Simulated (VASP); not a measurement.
# TePd (P6_3/mmc) in VASP: single point with r2SCAN

Aim: the single point of TePd with r2SCAN.

All numbers are computed with VASP 6.6.1; they aren't measurements. Logs are shortened: lines on timing, memory, paths and dates and some standing lists are left out, and cuts for length are marked.

## 1. The cell of the first run

Symmetry: P6_3/mmc, No. 194, hexagonal system. Conventional cell: a = 4.152 Å, b = 4.152 Å, c = 5.672 Å, α = 90.00°, β = 90.00°, γ = 120.00°. Te (site symmetry -6m2) has 6 Pd at 2.79 Å and 6 Te at 3.71 Å within 3.8 Å. Pd (site symmetry -3m) has 6 Te at 2.79 Å and 2 Pd at 2.84 Å within 3.7 Å.

## 2. Single point, r2SCAN

File POSCAR:

```
TePd
1.0
    4.1520982337      0.0000000000      0.0000000000
   -2.0760491169      3.5958225494      0.0000000000
    0.0000000000      0.0000000000      5.6719000000
Te Pd
2 2
Direct
    0.3333333333      0.6666666667      0.2500000000
    0.6666666667      0.3333333333      0.7500000000
    0.0000000000      0.0000000000      0.0000000000
    0.0000000000      0.0000000000      0.5000000000
```

File INCAR.step1:

```
SYSTEM = TePd
ALGO = Normal ; EDIFF = 1E-4
ENCUT = 520 ; GGA = PE
ISMEAR = 0 ; LASPH = .True.
LCHARG = .False. ; LREAL = .False.
LWAVE = .True. ; NBANDS = 24
NELM = 60 ; PREC = Accurate
SIGMA = 0.15
```

File INCAR.step2:

```
SYSTEM = TePd
ALGO = Normal ; EDIFF = 1E-6
ENCUT = 520 ; ISIF = 2
ISMEAR = 0 ; ISTART = 1
LASPH = .True. ; LCHARG = .False.
LMIXTAU = .True. ; LREAL = .False.
LWAVE = .False. ; METAGGA = R2SCAN
NBANDS = 24 ; NELM = 60
PREC = Accurate ; SIGMA = 0.15
```

File KPOINTS:

```
k-points
0
Gamma
  12 12 8
  0 0 0
```

Potentials or basis: VASP PAW PBE potentials, release 64 (Te, Pd).

On the command line:

```
$ cat potpaw_PBE.64/Te/POTCAR potpaw_PBE.64/Pd/POTCAR > POTCAR
$ cp INCAR.step1 INCAR
$ mpirun -np 1 vasp_std > vasp.out
$ cp INCAR.step2 INCAR
$ mpirun -np 1 vasp_std > vasp.out
```

OUTCAR:

```text
SYSTEM = TePd
   EDIFF = 1E-6
   ENCUT = 520
   ISIF = 2
   ISMEAR = 0
   ISTART = 1
   LASPH = .True.
   LREAL = .False.
   METAGGA = R2SCAN
   NELM = 60
   PREC = Accurate

 ion  position               nearest neighbor table
   1  0.333  0.667  0.250-   3 2.79   4 2.79   3 2.79   4 2.79   3 2.79   4 2.79
   2  0.667  0.333  0.750-   3 2.79   4 2.79   3 2.79   4 2.79   3 2.79   4 2.79
   3  0.000  0.000  0.000-   1 2.79   2 2.79   2 2.79   1 2.79   2 2.79   1 2.79   4 2.84   4 2.84

   4  0.000  0.000  0.500-   1 2.79   2 2.79   2 2.79   1 2.79   2 2.79   1 2.79   3 2.84   3 2.84

  LATTYP: Found a hexagonal cell.
 ALAT       =     4.1520982337
 C/A-ratio  =     1.3660322277

  Lattice vectors:

 A1 = (   4.1520982337,   0.0000000000,   0.0000000000)
 A2 = (  -2.0760491169,   3.5958225494,   0.0000000000)
 A3 = (   0.0000000000,   0.0000000000,   5.6719000000)

Analysis of symmetry for initial positions (statically):
=====================================================================
 Subroutine PRICEL returns:
 Original cell was already a primitive cell.

 Routine SETGRP: Setting up the symmetry group for a
 hexagonal supercell.

 Subroutine GETGRP returns: Found 24 space group operations
 (whereof 12 operations were pure point group operations)
 out of a pool of 24 trial point group operations.

The static configuration has the point symmetry D_3d.
 The point group associated with its full space group is D_6h.

Analysis of symmetry for dynamics (positions and initial velocities):
=====================================================================
 Subroutine PRICEL returns:
 Original cell was already a primitive cell.

 Routine SETGRP: Setting up the symmetry group for a
 hexagonal supercell.

 Subroutine GETGRP returns: Found 24 space group operations
 (whereof 12 operations were pure point group operations)
 out of a pool of 24 trial point group operations.

The dynamic configuration has the point symmetry D_3d.
 The point group associated with its full space group is D_6h.

 Subroutine INISYM returns: Found 24 space group operations
 (whereof 12 operations are pure point group operations),
 and found     1 'primitive' translations

----------------------------------------------------------------------------------------

                                     Primitive cell

  volume of cell :      84.6826

  direct lattice vectors                    reciprocal lattice vectors
     4.152098234  0.000000000  0.000000000     0.240842086  0.139050243  0.000000000
    -2.076049117  3.595822549  0.000000000     0.000000000  0.278100486  0.000000000
     0.000000000  0.000000000  5.671900000     0.000000000  0.000000000  0.176307763

  length of vectors
     4.152098234  4.152098234  5.671900000     0.278100486  0.278100486  0.176307763

  position of ions in fractional coordinates (direct lattice)
     0.333333333  0.666666667  0.250000000
     0.666666667  0.333333333  0.750000000
     0.000000000  0.000000000  0.000000000
     0.000000000  0.000000000  0.500000000

  ion indices of the primitive-cell ions
   primitive index   ion index
                 1           1
                 2           2
                 3           3
                 4           4

----------------------------------------------------------------------------------------

 KPOINTS: k-points

Automatic generation of k-mesh.
 Grid dimensions read from file:
 generate k-points for:   12   12    8

 Generating k-lattice:

  Cartesian coordinates                     Fractional coordinates (reciprocal lattice)
     0.020070174  0.011587520  0.000000000     0.083333333  0.000000000  0.000000000
     0.000000000  0.023175041  0.000000000     0.000000000  0.083333333  0.000000000
     0.000000000  0.000000000  0.022038470     0.000000000  0.000000000  0.125000000

  Length of vectors
     0.023175041  0.023175041  0.022038470

  Shift w.r.t. Gamma in fractional coordinates (k-lattice)
     0.000000000  0.000000000  0.000000000

 Subroutine IBZKPT returns following result:
 ===========================================

 Found     95 irreducible k-points:

 Following reciprocal coordinates:
            Coordinates               Weight
  0.000000  0.000000  0.000000      1.000000
  0.083333  0.000000  0.000000      6.000000
  0.166667  0.000000  0.000000      6.000000
  0.250000  0.000000  0.000000      6.000000
  0.333333  0.000000  0.000000      6.000000
  0.416667  0.000000  0.000000      6.000000
[... 16 lines left out ...]
  0.250000  0.000000  0.125000     12.000000
  0.333333  0.000000  0.125000     12.000000
 [... further k-points ...]
   k-points           NKPTS =     95   k-points in BZ     NKDIM =     95   number of bands    NBANDS=     24
   number of dos      NEDOS =    301   number of ions     NIONS =      4
   total plane-waves  NPLWV =  43008
   dimension x,y,z NGX =    32 NGY =   32 NGZ =   42
   dimension x,y,z NGXF=    64 NGYF=   64 NGZF=   84
   ions per type =               2   2
   NGX,Y,Z   is equivalent  to a cutoff of  12.81, 12.81, 12.31 a.u.
   NGXF,Y,Z  is equivalent  to a cutoff of  25.62, 25.62, 24.62 a.u.
 SYSTEM =  TePd
   PREC   = accura    normal or accurate (medium, high low for compatibility)
   ISTART =      1    job   : 0-new  1-cont  2-samecut
   ICHARG =      0    charge: 1-file 2-atom 10-const
   ISPIN  =      1    spin polarized calculation?
   LNONCOLLINEAR =      F non collinear calculations
   LSORBIT =      F    spin-orbit coupling
   LASPH  =      T    aspherical Exc in radial PAW
   ENCUT  =  520.0 eV  38.22 Ry    6.18 a.u.   7.72  7.72 10.55*2*pi/ulx,y,z
   NELM   =     60;   NELMIN=  2; NELMDL=  0     # of ELM steps
   EDIFF  = 0.1E-05   stopping-criterion for ELM
   LREAL  =      F    real-space projection
   EDIFFG = 0.1E-04   stopping-criterion for IOM
   NSW    =      0    number of steps for IOM
   IBRION =     -1    ionic relax: 0-MD 1-quasi-New 2-CG
   NFREE  =      0    steps in history (QN), initial steepest desc. (CG)
   ISIF   =      2    stress and relaxation
   ISYM   =      2    0-nonsym 1-usesym 2-fastsym
   POTIM  = 0.5000    time-step for ionic-motion
   TEBEG  =    0.0;   TEEND  =   0.0 temperature during run
   PSTRESS=    0.0 pullay stress
   NELECT =      32.0000    total number of electrons
   NUPDOWN=      -1.0000    fix difference up-down
   EMIN   =  10.00;   EMAX   =-10.00  energy-range for DOS
   EFERMI =   0.00;   METHOD = LEGACY
   ISMEAR =     0;   SIGMA  =   0.15  broadening in eV -4-tet -1-fermi 0-gaus
   EFERMI_NEDOS =   21; number of points for ismear=-14 and -15
   IALGO  =     38    algorithm
   IMIX   =      4    mixing-type and parameters
     AMIX     =   0.40;   BMIX     =  1.00
     AMIX_MAG =   1.60;   BMIX_MAG =  1.00
  volume/ion in A,a.u.               =      21.17       142.87
  Fermi-wavevector in a.u.,A,eV,Ry     =   1.183568  2.236620 19.059504  1.400834
  Thomas-Fermi vector in A             =   2.319800
   LORBIT       =      0    0 simple, 1 ext, 2 COOP (PROOUT), +10 PAW based schemes
   METAGGA = R2SCAN    functional components
   LHFCALC =     F    Hartree Fock is set to
   AEXX    =    0.0000 exact exchange contribution
   IVDW    =     0    specifies the selected vdW correction
   LEPSILON=     F    determine dielectric tensor
   LRPA    =     F    only Hartree local field effects (RPA)
 non-spin polarized calculation
 Gauss-broadening in eV      SIGMA  =   0.15
  energy-cutoff  :      520.00
  volume of cell :       84.68
 maximum number of plane-waves:      2331
 NGX is ok and might be reduce to    32
   NGX = 15   NGY = 15   NGZ = 21

 number of electron      31.9999994 magnetization

 Free energy of the ion-electron system (eV)
  ---------------------------------------------------
  ext. energy  EPLUGINS =         0.00000000
  ---------------------------------------------------
  free energy    TOTEN  =       -98.15943648 eV

  energy without entropy =      -98.13522509  energy(sigma->0) =      -98.14733079

 E-fermi :   9.1450     XC(G=0): -11.7878

 val. band max:        9.1437213368   @ k =   0.3333   0.1667   0.2500
 cond. band min:       9.1532212736   @ k =   0.3333   0.2500   0.0000
 fundamental gap:      0.0094999369
 Fermi energy:         9.1449568744

 k-point     1 :       0.0000    0.0000    0.0000
  band No.  band energies     occupation
      1      -4.8908      2.00000
      2      -2.3808      2.00000
      3       2.3116      2.00000
      4       3.4087      2.00000
      5       3.4087      2.00000
      6       4.4822      2.00000
[... 16 lines left out ...]
     23      17.6608      0.00000
     24      17.6608      0.00000

 k-point     2 :       0.0833    0.0000    0.0000
  band No.  band energies     occupation
      1      -4.8244      2.00000
      2      -2.4070      2.00000
      3       2.4024      2.00000
      4       3.4339      2.00000
      5       3.4768      2.00000
      6       4.4620      2.00000
[... 16 lines left out ...]
     23      16.7657      0.00000
     24      17.1249      0.00000

 k-point     3 :       0.1667    0.0000    0.0000
  band No.  band energies     occupation
      1      -4.6308      2.00000
      2      -2.4809      2.00000
      3       2.6686      2.00000
      4       3.5007      2.00000
      5       3.6667      2.00000
      6       4.3394      2.00000
[... 16 lines left out ...]
     23      15.7810      0.00000
     24      16.2786      0.00000

 k-point     4 :       0.2500    0.0000    0.0000
  band No.  band energies     occupation
      1      -4.3290      2.00000
      2      -2.5931      2.00000
      3       3.0869      2.00000
      4       3.5811      2.00000
      5       3.7330      2.00000
      6       4.0660      2.00000
[... 16 lines left out ...]
     23      15.8491      0.00000
     24      16.8644      0.00000

 k-point     5 :       0.3333    0.0000    0.0000
  band No.  band energies     occupation
      1      -3.9550      2.00000
      2      -2.7385      2.00000
      3       3.0517      2.00000
      4       3.5905      2.00000
      5       3.6374      2.00000
      6       4.3612      2.00000
[... 16 lines left out ...]
     23      16.7939      0.00000
     24      18.0694      0.00000

 k-point     6 :       0.4167    0.0000    0.0000
  band No.  band energies     occupation
      1      -3.5675      2.00000
      2      -2.9256      2.00000
      3       2.4746      2.00000
      4       3.6558      2.00000
      5       3.9879      2.00000
      6       4.5549      2.00000
[... 16 lines left out ...]
     23      18.0525      0.00000
     24      19.1866      0.00000
[... 379 lines left out ...]
 k-point    21 :       0.0833    0.0000    0.1250
  band No.  band energies     occupation
      1      -4.7621      2.00000
      2      -2.5628      2.00000
      3       2.5986      2.00000
      4       3.4905      2.00000
      5       3.5653      2.00000
      6       4.5331      2.00000
[... 16 lines left out ...]
     23      16.2774      0.00000
     24      16.9417      0.00000

 k-point    22 :       0.1667    0.0000    0.1250
  band No.  band energies     occupation
      1      -4.5720      2.00000
      2      -2.6060      2.00000
      3       2.7413      2.00000
      4       3.5544      2.00000
      5       3.8320      2.00000
      6       4.3982      2.00000
[... 16 lines left out ...]
     23      15.7160      0.00000
     24      16.4038      0.00000

 k-point    23 :       0.2500    0.0000    0.1250
  band No.  band energies     occupation
      1      -4.2766      2.00000
      2      -2.6792      2.00000
      3       2.9898      2.00000
      4       3.6307      2.00000
      5       3.8106      2.00000
      6       4.2478      2.00000
[... 16 lines left out ...]
     23      16.2946      0.00000
     24      16.9516      0.00000

 k-point    24 :       0.3333    0.0000    0.1250
  band No.  band energies     occupation
      1      -3.9125      2.00000
      2      -2.7874      2.00000
      3       2.9927      2.00000
      4       3.4420      2.00000
      5       3.6831      2.00000
      6       4.5793      2.00000
[... 16 lines left out ...]
     23      16.8061      0.00000
     24      18.1158      0.00000

 [... further k-points ...]
[... 5 lines left out ...]
  --------------------------------------------------------------------------------------
  -------------------------------------------------------------------------------------
  Total        1.5631578      1.5631578      1.7135218     -0.0000000     -0.0000000      0.0000000
  in kB       29.5746062     29.5746062     32.4194605     -0.0000000     -0.0000000      0.0000000
  external PRESSURE =      30.5228910 kB  Pullay stress =       0.0000000 kB

 VOLUME and BASIS-vectors are now :
 -----------------------------------------------------------------------------
  energy-cutoff  :      520.00
  volume of cell :       84.68
      direct lattice vectors                 reciprocal lattice vectors
     4.152098234  0.000000000  0.000000000     0.240842086  0.139050243  0.000000000
    -2.076049117  3.595822549  0.000000000     0.000000000  0.278100486  0.000000000
     0.000000000  0.000000000  5.671900000     0.000000000  0.000000000  0.176307763

 POSITION                                       TOTAL-FORCE (eV/Angst)
 -----------------------------------------------------------------------------------
     -0.00000      2.39722      1.41797         0.000000      0.000000      0.000000
      2.07605      1.19861      4.25392        -0.000000      0.000000      0.000000
      0.00000      0.00000      0.00000         0.000000      0.000000      0.000000
      0.00000      0.00000      2.83595         0.000000      0.000000      0.000000
 -----------------------------------------------------------------------------------
    total drift:                               -0.000000      0.000000      0.000000

  FREE ENERGIE OF THE ION-ELECTRON SYSTEM (eV)
  ---------------------------------------------------
  free  energy   TOTEN  =       -98.1594364842 eV

  energy  without entropy=      -98.1352250875  energy(sigma->0) =      -98.14733079
```

Wall time 6.1 min (1 thread of Intel Xeon Platinum 8375C at 2.90GHz (Ice Lake), shared host); peak memory 0.34 GiB.

What came out:

```yaml
Free_energy: -98.1594 eV
Pressure: 3.1 GPa
Band_gap_on_the_k_mesh: zero (bands 16 and 17 overlap by 1.27 eV)
```

Stress tensor (GPa, compression positive):
```
2.96 0.00 0.00
0.00 2.96 0.00
0.00 0.00 3.24
```

Caveat: the cell stands under pressure; the PAW data sets were made with another functional, which shifts forces and pressure a little; spin-orbit coupling is left out, which moves the levels of the heavy elements.
